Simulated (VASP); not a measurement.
# EuAsO3 (Pm-3m) in VASP: single point with r2SCAN+U

Aim: the single point of EuAsO3 with r2SCAN+U.

All numbers are computed with VASP 6.6.1; they aren't measurements. Logs are shortened: lines on timing, memory, paths and dates and some standing lists are left out, and cuts for length are marked.

### Step 1. The cell of the first run

Symmetry: Pm-3m, No. 221, cubic system. Conventional cell: a = 3.998 Å, b = 3.998 Å, c = 3.998 Å, α = 90.00°, β = 90.00°, γ = 90.00°. Within 3.7 Å of Eu (site symmetry m-3m) lie 12 O at 2.83 Å and 8 As at 3.46 Å. As (site symmetry m-3m) has 6 O at 2.00 Å within 2.6 Å. O (site symmetry 4/mmm) has 2 As at 2.00 Å within 2.6 Å.

### Step 2. Single point, r2SCAN+U, collinear spin, ferromagnetic start

POSCAR

```
EuAsO3
1.0
    3.9984520000      0.0000000000      0.0000000000
    0.0000000000      3.9984520000      0.0000000000
    0.0000000000      0.0000000000      3.9984520000
Eu As O
1 1 3
Direct
    0.0000000000      0.0000000000      0.0000000000
    0.5000000000      0.5000000000      0.5000000000
    0.5000000000      0.5000000000      0.0000000000
    0.0000000000      0.5000000000      0.5000000000
    0.5000000000      0.0000000000      0.5000000000
```

INCAR.step1

```
SYSTEM = EuAsO3
PREC = Accurate
ENCUT = 800
ISMEAR = -1
SIGMA = 0.05
LREAL = .FALSE.
LASPH = .TRUE.
NELM = 200
ISPIN = 2
MAGMOM = 4.9 0 0 0 0
LMAXMIX = 6
LDAU = .TRUE.
LDAUTYPE = 2
LDAUL = 3 -1 -1
LDAUU = 3 0 0
LDAUJ = 0 0 0
NBANDS = 32
GGA = PE
ALGO = Normal
EDIFF = 1E-5
LWAVE = .TRUE.
LCHARG = .FALSE.
GGA_COMPAT = .FALSE.
```

INCAR.step2

```
SYSTEM = EuAsO3
PREC = Accurate
ENCUT = 800
EDIFF = 1E-6
ISMEAR = -1
SIGMA = 0.05
LREAL = .FALSE.
LASPH = .TRUE.
NELM = 200
ALGO = Normal
ISIF = 2
LWAVE = .FALSE.
LCHARG = .FALSE.
ISPIN = 2
MAGMOM = 4.9 0 0 0 0
LORBIT = 11
LMAXMIX = 6
LDAU = .TRUE.
LDAUTYPE = 2
LDAUL = 3 -1 -1
LDAUU = 3 0 0
LDAUJ = 0 0 0
LDAUPRINT = 1
METAGGA = R2SCAN
LMIXTAU = .TRUE.
NBANDS = 32
ISTART = 1
GGA_COMPAT = .FALSE.
```

KPOINTS

```
Automatic mesh
0
G
  6 6 6
  0 0 0
```

Potentials or basis: VASP PAW PBE potentials, release 64 (Eu, As, O).

The run is started by

```sh
> cat potpaw_PBE.64/Eu/POTCAR potpaw_PBE.64/As/POTCAR potpaw_PBE.64/O/POTCAR > POTCAR
> cp INCAR.step1 INCAR
> mpirun -np 1 vasp_std > vasp.out
> cp INCAR.step2 INCAR
> mpirun -np 1 vasp_std > vasp.out
```

OUTCAR:

```text
SYSTEM = EuAsO3
   PREC = Accurate
   ENCUT = 800
   EDIFF = 1E-6
   ISMEAR = -1
   LREAL = .FALSE.
   LASPH = .TRUE.
   NELM = 200
   ISIF = 2
   ISPIN = 2
   LORBIT = 11
   METAGGA = R2SCAN
   ISTART = 1

 ion  position               nearest neighbor table
   1  0.000  0.000  0.000-
   2  0.500  0.500  0.500-   3 2.00   4 2.00   5 2.00   3 2.00   5 2.00   4 2.00
   3  0.500  0.500  0.000-   2 2.00   2 2.00
   4  0.000  0.500  0.500-   2 2.00   2 2.00
   5  0.500  0.000  0.500-   2 2.00   2 2.00

  LATTYP: Found a simple cubic cell.
 ALAT       =     3.9984520000

  Lattice vectors:

 A1 = (   3.9984520000,   0.0000000000,   0.0000000000)
 A2 = (   0.0000000000,   3.9984520000,   0.0000000000)
 A3 = (   0.0000000000,   0.0000000000,   3.9984520000)

Analysis of symmetry for initial positions (statically):
=====================================================================
 Subroutine PRICEL returns:
 Original cell was already a primitive cell.

 Routine SETGRP: Setting up the symmetry group for a
 simple cubic supercell.

 Subroutine GETGRP returns: Found 48 space group operations
 (whereof 48 operations were pure point group operations)
 out of a pool of 48 trial point group operations.

The static configuration has the point symmetry O_h .

Analysis of symmetry for dynamics (positions and initial velocities):
=====================================================================
 Subroutine PRICEL returns:
 Original cell was already a primitive cell.

 Routine SETGRP: Setting up the symmetry group for a
 simple cubic supercell.

 Subroutine GETGRP returns: Found 48 space group operations
 (whereof 48 operations were pure point group operations)
 out of a pool of 48 trial point group operations.

The dynamic configuration has the point symmetry O_h .

Analysis of structural, dynamic, and magnetic symmetry:
=====================================================================
 Subroutine PRICEL returns:
 Original cell was already a primitive cell.

 Routine SETGRP: Setting up the symmetry group for a
 simple cubic supercell.

 Subroutine GETGRP returns: Found 48 space group operations
 (whereof 48 operations were pure point group operations)
 out of a pool of 48 trial point group operations.

The overall configuration has the point symmetry O_h .

 Subroutine INISYM returns: Found 48 space group operations
[... 179 lines left out ...]
  o =  0.9806  v =  0.0000 -0.0000 -0.0000 -0.2106  0.5986 -0.0000 -0.7728  0.0000  0.0000  0.0000  0.0000  0.0000  0.0000  0.0000      0.0000  0.0000  0.0000  0.0000  0.0000  0.0000  0.0000  0.0000  0.0000  0.0000  0.0000  0.0000  0.0000  0.0000

 number of electron      40.0000002 magnetization       6.8168692

 Free energy of the ion-electron system (eV)
  ---------------------------------------------------
  ext. energy  EPLUGINS =         0.00000000
  ---------------------------------------------------
  free energy    TOTEN  =       -81.96694709 eV

  energy without entropy =      -81.93265179  energy(sigma->0) =      -81.94979944

 E-fermi :   5.0376     XC(G=0): -11.7965

 val. band max:        5.0101911411   @ k =   0.5000   0.1667   0.0000
 cond. band min:       5.0524295408   @ k =   0.5000   0.1667   0.0000
 fundamental gap:      0.0422383997
 Fermi energy:         5.0375882016

 spin component 1

 k-point     1 :       0.0000    0.0000    0.0000
  band No.  band energies     occupation
      1     -36.8155      1.00000
      2     -16.9373      1.00000
      3     -14.9714      1.00000
      4     -14.9714      1.00000
      5     -14.9714      1.00000
      6     -14.2210      1.00000
[... 689 lines left out ...]
     31      11.5784      0.00000
     32      11.5784      0.00000
 Fermi energy:         5.0375882016

 spin component 2

 k-point     1 :       0.0000    0.0000    0.0000
  band No.  band energies     occupation
      1     -33.1533      1.00000
      2     -16.9507      1.00000
      3     -14.2723      1.00000
      4     -14.2723      1.00000
      5     -12.4489      1.00000
      6     -12.4489      1.00000
[... 689 lines left out ...]
     31      13.9849      0.00000
     32      13.9849      0.00000

------------------------ aborting loop because EDIFF is reached ----------------------------------------

  FORCE on cell =-STRESS in cart. coord.  units (eV):
  Direction    XX          YY          ZZ          XY          YZ          ZX
  --------------------------------------------------------------------------------------
  -------------------------------------------------------------------------------------
  Total       -2.2411921     -2.2411921     -2.2411921      0.0000000      0.0000000     -0.0000000
  in kB      -56.1712380    -56.1712380    -56.1712380      0.0000000      0.0000000     -0.0000000
  external PRESSURE =     -56.1712380 kB  Pullay stress =       0.0000000 kB

 VOLUME and BASIS-vectors are now :
 -----------------------------------------------------------------------------
  energy-cutoff  :      800.00
  volume of cell :       63.93
      direct lattice vectors                 reciprocal lattice vectors
     3.998452000  0.000000000  0.000000000     0.250096787  0.000000000  0.000000000
     0.000000000  3.998452000  0.000000000     0.000000000  0.250096787  0.000000000
     0.000000000  0.000000000  3.998452000     0.000000000  0.000000000  0.250096787

 POSITION                                       TOTAL-FORCE (eV/Angst)
 -----------------------------------------------------------------------------------
      0.00000      0.00000      0.00000         0.000000      0.000000      0.000000
      1.99923      1.99923      1.99923         0.000000      0.000000      0.000000
      1.99923      1.99923      0.00000         0.000000      0.000000      0.000000
      0.00000      1.99923      1.99923         0.000000      0.000000      0.000000
      1.99923      0.00000      1.99923         0.000000      0.000000      0.000000
 -----------------------------------------------------------------------------------
    total drift:                               -0.000000     -0.000000     -0.000000

  FREE ENERGIE OF THE ION-ELECTRON SYSTEM (eV)
  ---------------------------------------------------
  free  energy   TOTEN  =       -81.9669470900 eV

  energy  without entropy=      -81.9326517944  energy(sigma->0) =      -81.94979944

 total charge

# of ion       s       p       d       f       tot
--------------------------------------------------
    1        2.023   5.816   0.190   6.737  14.766
    2        1.315   1.015   0.215   0.000   2.545
    3        1.576   3.441   0.000   0.000   5.017
    4        1.576   3.441   0.000   0.000   5.017
    5        1.576   3.441   0.000   0.000   5.017
--------------------------------------------------
tot          8.066  17.154   0.405   6.737  32.361

 magnetization (x)

# of ion       s       p       d       f       tot
--------------------------------------------------
    1       -0.030  -0.200   0.029   6.711   6.510
    2       -0.004  -0.000   0.000   0.000  -0.004
    3       -0.001  -0.024   0.000   0.000  -0.025
    4       -0.001  -0.024   0.000   0.000  -0.025
    5       -0.001  -0.024   0.000   0.000  -0.025
--------------------------------------------------
tot         -0.035  -0.273   0.029   6.711   6.432
```

OSZICAR.step1:

```text
N       E                     dE             d eps       ncg     rms          rms(c)
DAV:   1     0.374327002748E+03    0.37433E+03   -0.21426E+04  3824   0.737E+03
DAV:   2     0.157528308946E+02   -0.35857E+03   -0.31792E+03  4008   0.789E+02
DAV:   3    -0.344691886290E+02   -0.50222E+02   -0.48877E+02  4008   0.180E+02
DAV:   4    -0.378476203017E+02   -0.33784E+01   -0.33222E+01  4896   0.340E+01
DAV:   5    -0.379962008796E+02   -0.14858E+00   -0.14829E+00  4256   0.829E+00    0.339E+01
DAV:   6    -0.431193124018E+02   -0.51231E+01   -0.31537E+01  3760   0.728E+01    0.518E+01
DAV:   7    -0.404736140763E+02    0.26457E+01   -0.41023E+00  4080   0.684E+01    0.180E+01
DAV:   8    -0.397286205814E+02    0.74499E+00   -0.32732E+00  3992   0.725E+01    0.108E+01
DAV:   9    -0.398324620905E+02   -0.10384E+00   -0.67609E-01  4480   0.637E+00    0.545E+00
DAV:  10    -0.398945974250E+02   -0.62135E-01   -0.60319E-01  3840   0.137E+01    0.758E+00
DAV:  11    -0.398105761756E+02    0.84021E-01   -0.17740E-01  3840   0.925E+00    0.327E+00
DAV:  12    -0.398141814559E+02   -0.36053E-02   -0.34836E-02  4256   0.177E+00    0.157E+00
DAV:  13    -0.398141963576E+02   -0.14902E-04   -0.15235E-02  4240   0.193E+00    0.186E+00
DAV:  14    -0.398131886055E+02    0.10078E-02   -0.18811E-03  4368   0.709E-01    0.113E+00
DAV:  15    -0.398130769316E+02    0.11167E-03   -0.98218E-04  3968   0.559E-01    0.190E-01
DAV:  16    -0.398130782380E+02   -0.13063E-05   -0.16020E-04  3752   0.202E-01    0.125E-01
DAV:  17    -0.398130673557E+02    0.10882E-04   -0.33761E-05  3072   0.536E-02    0.950E-02
DAV:  18    -0.398130690035E+02   -0.16478E-05   -0.20956E-05  2808   0.792E-02
   1 F= -.39813069E+02 E0= -.39794476E+02  d E =-.371857E-01  mag=     6.7974
```

Run time: 9.4 min. Hardware: 1 thread of AMD EPYC 9R45 (Zen 5), shared host; peak memory 0.38 GiB.

Results:

```yaml
Free_energy: -81.9669 eV
Pressure: -5.6 GPa
Net_moment: 6.82 μB per cell
Site_moments: Eu +6.51; As -0.00; O -0.03 μB
Valence_electrons_inside_the_program's_atomic_spheres: Eu 14.77; As 2.54; O 5.02
```

Eigenvalues of the final occupation matrices:
| site | spin | trace | eigenvalues |
| --- | --- | --- | --- |
| site 1 f | 1 | 6.73 | 0.94 0.94 0.94 0.97 0.98 0.98 0.98 |
| site 1 f | 2 | 0.01 | 0.00 0.00 0.00 0.00 0.00 0.00 0.00 |

Caveat: the cell stands under tension; the PAW data sets were made with another functional, which shifts forces and pressure a little; spin-orbit coupling is left out, which moves the levels of the heavy elements; a cell with one magnetic atom can't hold antiferromagnetic order, which such compounds often take.
